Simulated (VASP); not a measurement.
# YBRh3 (Pm-3m) in VASP: a series of runs

YBRh3 is run at these levels: r2SCAN; tasks: single point.

Program: VASP 6.6.1. These are calculated values, not measurements. Logs are shortened: lines on timing, memory, paths and dates and some standing lists are left out, and cuts for length are marked.

### Step 1. The cell of the first run

Symmetry: Pm-3m, No. 221, cubic system. The conventional cell has a = 4.164 Å, b = 4.164 Å, c = 4.164 Å, α = 90.00°, β = 90.00°, γ = 90.00°. Y (site symmetry m-3m) has 12 Rh at 2.94 Å and 8 B at 3.61 Å within 3.9 Å. Within 2.8 Å of B (site symmetry m-3m) lie 6 Rh at 2.08 Å. Rh (site symmetry 4/mmm) has 2 B at 2.08 Å within 2.8 Å.

### Step 2. Single point, r2SCAN

POSCAR reads:

```
YBRh3
1.0
    4.1641000000      0.0000000000      0.0000000000
    0.0000000000      4.1641000000      0.0000000000
    0.0000000000      0.0000000000      4.1641000000
Y B Rh
1 1 3
Direct
    0.0000000000      0.0000000000      0.0000000000
    0.5000000000      0.5000000000      0.5000000000
    0.0000000000      0.5000000000      0.5000000000
    0.5000000000      0.0000000000      0.5000000000
    0.5000000000      0.5000000000      0.0000000000
```

INCAR.step1 reads:

```
PREC = Accurate ; ENCUT = 520
ISMEAR = -1 ; SIGMA = 0.1
LREAL = False ; LASPH = True
NELM = 80 ; NBANDS = 38
GGA = PE ; ALGO = Normal
EDIFF = 1E-4 ; LWAVE = True
LCHARG = False
```

INCAR.step2 reads:

```
PREC = Accurate ; ENCUT = 520
EDIFF = 1E-7 ; ISMEAR = -1
SIGMA = 0.1 ; LREAL = False
LASPH = True ; NELM = 80
ALGO = Normal ; ISIF = 2
LWAVE = False ; LCHARG = False
METAGGA = R2SCAN ; LMIXTAU = True
NBANDS = 38 ; ISTART = 1
```

KPOINTS reads:

```
Automatic mesh
0
Gamma
  6 6 6
```

Potentials or basis: VASP PAW PBE potentials, release 64 (Y_sv, B, Rh_pv).

Command:

```
$ cat potpaw_PBE.64/Y_sv/POTCAR potpaw_PBE.64/B/POTCAR potpaw_PBE.64/Rh_pv/POTCAR > POTCAR
$ cp INCAR.step1 INCAR
$ mpirun -np 1 vasp_std > vasp.out
$ cp INCAR.step2 INCAR
$ mpirun -np 1 vasp_std > vasp.out
```

OUTCAR:

```text
PREC = Accurate
   ENCUT = 520
   EDIFF = 1E-7
   ISMEAR = -1
   LREAL = False
   LASPH = True
   NELM = 80
   ISIF = 2
   METAGGA = R2SCAN
   ISTART = 1

 ion  position               nearest neighbor table
   1  0.000  0.000  0.000-   3 2.94   4 2.94   5 2.94   3 2.94   4 2.94   3 2.94   5 2.94   3 2.94
                             4 2.94   5 2.94   4 2.94   5 2.94
   2  0.500  0.500  0.500-   3 2.08   4 2.08   5 2.08   5 2.08   4 2.08   3 2.08
   3  0.000  0.500  0.500-   2 2.08   2 2.08   4 2.94   5 2.94   1 2.94   5 2.94   1 2.94   4 2.94
                             1 2.94   1 2.94   4 2.94   5 2.94   5 2.94   4 2.94
   4  0.500  0.000  0.500-   2 2.08   2 2.08   3 2.94   5 2.94   1 2.94   5 2.94   1 2.94   3 2.94
                             5 2.94   5 2.94   1 2.94   3 2.94   1 2.94   3 2.94
   5  0.500  0.500  0.000-   2 2.08   2 2.08   3 2.94   4 2.94   1 2.94   3 2.94   4 2.94   1 2.94
                             4 2.94   4 2.94   1 2.94   3 2.94   3 2.94   1 2.94

  LATTYP: Found a simple cubic cell.
 ALAT       =     4.1641000000

  Lattice vectors:

 A1 = (   4.1641000000,   0.0000000000,   0.0000000000)
 A2 = (   0.0000000000,   4.1641000000,   0.0000000000)
 A3 = (   0.0000000000,   0.0000000000,   4.1641000000)

Analysis of symmetry for initial positions (statically):
=====================================================================
 Subroutine PRICEL returns:
 Original cell was already a primitive cell.

 Routine SETGRP: Setting up the symmetry group for a
 simple cubic supercell.

 Subroutine GETGRP returns: Found 48 space group operations
 (whereof 48 operations were pure point group operations)
 out of a pool of 48 trial point group operations.

The static configuration has the point symmetry O_h .

Analysis of symmetry for dynamics (positions and initial velocities):
=====================================================================
 Subroutine PRICEL returns:
 Original cell was already a primitive cell.

 Routine SETGRP: Setting up the symmetry group for a
 simple cubic supercell.

 Subroutine GETGRP returns: Found 48 space group operations
 (whereof 48 operations were pure point group operations)
 out of a pool of 48 trial point group operations.

The dynamic configuration has the point symmetry O_h .

 Subroutine INISYM returns: Found 48 space group operations
 (whereof 48 operations are pure point group operations),
 and found     1 'primitive' translations

[... 96 lines left out ...]
   LREAL  =      F    real-space projection
   EDIFFG = 0.1E-05   stopping-criterion for IOM
   NSW    =      0    number of steps for IOM
   IBRION =     -1    ionic relax: 0-MD 1-quasi-New 2-CG
   NFREE  =      0    steps in history (QN), initial steepest desc. (CG)
   ISIF   =      2    stress and relaxation
   ISYM   =      2    0-nonsym 1-usesym 2-fastsym
   POTIM  = 0.5000    time-step for ionic-motion
   TEBEG  =    0.0;   TEEND  =   0.0 temperature during run
   PSTRESS=    0.0 pullay stress
   NELECT =      59.0000    total number of electrons
   NUPDOWN=      -1.0000    fix difference up-down
   EMIN   =  10.00;   EMAX   =-10.00  energy-range for DOS
   EFERMI =   0.00;   METHOD = LEGACY
   ISMEAR =    -1;   SIGMA  =   0.10  broadening in eV -4-tet -1-fermi 0-gaus
   EFERMI_NEDOS =   21; number of points for ismear=-14 and -15
   IALGO  =     38    algorithm
   IMIX   =      4    mixing-type and parameters
     AMIX     =   0.40;   BMIX     =  1.00
     AMIX_MAG =   1.60;   BMIX_MAG =  1.00
  volume/ion in A,a.u.               =      14.44        97.45
  Fermi-wavevector in a.u.,A,eV,Ry     =   1.530515  2.892255 31.871337  2.342477
  Thomas-Fermi vector in A             =   2.637988
   LORBIT       =      0    0 simple, 1 ext, 2 COOP (PROOUT), +10 PAW based schemes
   METAGGA = R2SCAN    functional components
   LHFCALC =     F    Hartree Fock is set to
   AEXX    =    0.0000 exact exchange contribution
   IVDW    =     0    specifies the selected vdW correction
   LEPSILON=     F    determine dielectric tensor
   LRPA    =     F    only Hartree local field effects (RPA)
 non-spin polarized calculation
  energy-cutoff  :      520.00
  volume of cell :       72.20
 maximum number of plane-waves:      1980
 NGX is ok and might be reduce to    32
   NGX = 15   NGY = 15   NGZ = 15

 number of electron      59.0000009 magnetization

 Free energy of the ion-electron system (eV)
  ---------------------------------------------------
  ext. energy  EPLUGINS =         0.00000000
  ---------------------------------------------------
  free energy    TOTEN  =      -104.25570152 eV

  energy without entropy =     -104.14829174  energy(sigma->0) =     -104.20199663

 E-fermi :   8.4533     XC(G=0): -13.7073

 val. band max:        8.4129017241   @ k =   0.5000   0.3333   0.3333
 cond. band min:       8.4990460097   @ k =   0.5000   0.3333   0.3333
 fundamental gap:      0.0861442856
 Fermi energy:         8.4533241637

 k-point     1 :       0.0000    0.0000    0.0000
  band No.  band energies     occupation
      1     -39.4175      2.00000
      2     -39.4175      2.00000
      3     -39.4175      2.00000
      4     -38.9160      2.00000
      5     -38.9160      2.00000
      6     -38.9160      2.00000
[... 809 lines left out ...]
     37      14.4104      0.00000
     38      16.5901      0.00000

------------------------ aborting loop because EDIFF is reached ----------------------------------------

  FORCE on cell =-STRESS in cart. coord.  units (eV):
  Direction    XX          YY          ZZ          XY          YZ          ZX
  --------------------------------------------------------------------------------------
  -------------------------------------------------------------------------------------
  Total        1.0132701      1.0132701      1.0132701      0.0000000     -0.0000000      0.0000000
  in kB       22.4839366     22.4839366     22.4839366      0.0000000     -0.0000000      0.0000000
  external PRESSURE =      22.4839366 kB  Pullay stress =       0.0000000 kB

 VOLUME and BASIS-vectors are now :
 -----------------------------------------------------------------------------
  energy-cutoff  :      520.00
  volume of cell :       72.20
      direct lattice vectors                 reciprocal lattice vectors
     4.164100000  0.000000000  0.000000000     0.240147931  0.000000000  0.000000000
     0.000000000  4.164100000  0.000000000     0.000000000  0.240147931  0.000000000
     0.000000000  0.000000000  4.164100000     0.000000000  0.000000000  0.240147931

 POSITION                                       TOTAL-FORCE (eV/Angst)
 -----------------------------------------------------------------------------------
      0.00000      0.00000      0.00000         0.000000      0.000000      0.000000
      2.08205      2.08205      2.08205         0.000000      0.000000      0.000000
      0.00000      2.08205      2.08205         0.000000      0.000000      0.000000
      2.08205      0.00000      2.08205         0.000000      0.000000      0.000000
      2.08205      2.08205      0.00000         0.000000      0.000000      0.000000
 -----------------------------------------------------------------------------------
    total drift:                                0.000000     -0.000000     -0.000000

  FREE ENERGIE OF THE ION-ELECTRON SYSTEM (eV)
  ---------------------------------------------------
  free  energy   TOTEN  =      -104.2557015212 eV

  energy  without entropy=     -104.1482917412  energy(sigma->0) =     -104.20199663
```

OUTCAR.step1:

```text
PREC = Accurate
   ENCUT = 520
   ISMEAR = -1
   LREAL = False
   LASPH = True
   NELM = 80
[... 1048 lines left out ...]
      0.00000      2.08205      2.08205         0.000000      0.000000      0.000000
      2.08205      0.00000      2.08205         0.000000      0.000000      0.000000
      2.08205      2.08205      0.00000         0.000000      0.000000      0.000000
 -----------------------------------------------------------------------------------
    total drift:                                0.000000     -0.000000     -0.000000

  FREE ENERGIE OF THE ION-ELECTRON SYSTEM (eV)
  ---------------------------------------------------
  free  energy   TOTEN  =       -38.8373583752 eV

  energy  without entropy=      -38.7270941581  energy(sigma->0) =      -38.78222627
```

OSZICAR.step1:

```text
N       E                     dE             d eps       ncg     rms          rms(c)
DAV:   1     0.644551872508E+03    0.64455E+03   -0.35108E+04  1520   0.169E+03
DAV:   2    -0.154150942049E+02   -0.65997E+03   -0.64129E+03  1628   0.509E+02
DAV:   3    -0.408699208717E+02   -0.25455E+02   -0.24943E+02  1868   0.991E+01
DAV:   4    -0.417040242950E+02   -0.83410E+00   -0.83229E+00  2118   0.136E+01
DAV:   5    -0.417124180476E+02   -0.83938E-02   -0.83922E-02  1798   0.139E+00    0.436E+01
DAV:   6    -0.391753078301E+02    0.25371E+01   -0.12681E+01  1684   0.218E+01    0.189E+01
DAV:   7    -0.389976043484E+02    0.17770E+00   -0.30940E+00  1730   0.109E+01    0.177E+01
DAV:   8    -0.388382319251E+02    0.15937E+00   -0.82340E-01  1852   0.548E+00    0.466E+00
DAV:   9    -0.388390780311E+02   -0.84611E-03   -0.23952E-02  1784   0.825E-01    0.667E-01
DAV:  10    -0.388373495139E+02    0.17285E-02   -0.61081E-03  1680   0.440E-01    0.282E-01
DAV:  11    -0.388374002918E+02   -0.50778E-04   -0.14265E-03  1662   0.190E-01    0.279E-01
DAV:  12    -0.388373583752E+02    0.41917E-04   -0.16983E-04  1322   0.803E-02
   1 F= -.38837358E+02 E0= -.38782226E+02  d E =-.110264E+00
```

Wall time 2 min (1 thread of Intel Xeon Platinum 8488C (Sapphire Rapids), shared host); peak memory 0.22 GiB.

Results:

```
Free energy            : -104.2557 eV
Pressure               : 2.2 GPa
Band gap on the k mesh : zero (an odd number of electrons rules out a gap without spin polarisation)
```

Caveat: the PAW data sets were made with another functional, which shifts forces and pressure a little.

### Step 3. Single point, r2SCAN

POSCAR is that of step 2.

INCAR.step1 reads:

```
SYSTEM = YBRh3
PREC = Accurate ; ENCUT = 520
ISMEAR = -1 ; SIGMA = 0.1
LREAL = .FALSE. ; LASPH = .TRUE.
NELM = 60 ; NBANDS = 38
GGA = PE ; ALGO = Normal
EDIFF = 1E-4 ; LWAVE = .TRUE.
LCHARG = .FALSE.
```

INCAR.step2 reads:

```
SYSTEM = YBRh3
PREC = Accurate ; ENCUT = 520
EDIFF = 1E-6 ; ISMEAR = -1
SIGMA = 0.1 ; LREAL = .FALSE.
LASPH = .TRUE. ; NELM = 60
ALGO = Normal ; ISIF = 2
LWAVE = .FALSE. ; LCHARG = .FALSE.
METAGGA = R2SCAN ; LMIXTAU = .TRUE.
NBANDS = 38 ; ISTART = 1
```

KPOINTS reads:

```
Automatic mesh
0
G
  6 6 6
  0 0 0
```

Potentials or basis: VASP PAW PBE potentials, release 64 (Y_sv, B, Rh_pv).

Command:

```
$ cat potpaw_PBE.64/Y_sv/POTCAR potpaw_PBE.64/B/POTCAR potpaw_PBE.64/Rh_pv/POTCAR > POTCAR
$ cp INCAR.step1 INCAR
$ mpirun -np 1 vasp_std > vasp.out
$ cp INCAR.step2 INCAR
$ mpirun -np 1 vasp_std > vasp.out
```

Wall time 94 s (1 thread of Intel Xeon Platinum 8488C (Sapphire Rapids), shared host); peak memory 0.23 GiB.

It converged, with:

```yaml
Free_energy: -104.2557 eV
Pressure: 2.2 GPa
Band_gap_on_the_k_mesh: zero (an odd number of electrons rules out a gap without spin polarisation)
```

Levels at points of the mesh, in eV from the Fermi level:
```
           k point  band 27  band 28  band 29  band 30  band 31  band 32
(0.00, 0.00, 0.00)    -0.70    -0.70     0.27     0.34     0.34     0.34
(0.50, 0.00, 0.00)    -1.29    -1.29    -0.80     0.34     2.03     2.03
(0.50, 0.50, 0.00)    -1.50    -1.16    -1.03    -0.51     1.67     1.67
(0.50, 0.50, 0.50)     0.14     0.14     0.14     1.58     1.58     1.58
```

Caveat: the PAW data sets were made with another functional, which shifts forces and pressure a little.

The gap in the log of VASP goes by the Fermi energy; the results here count the filled bands.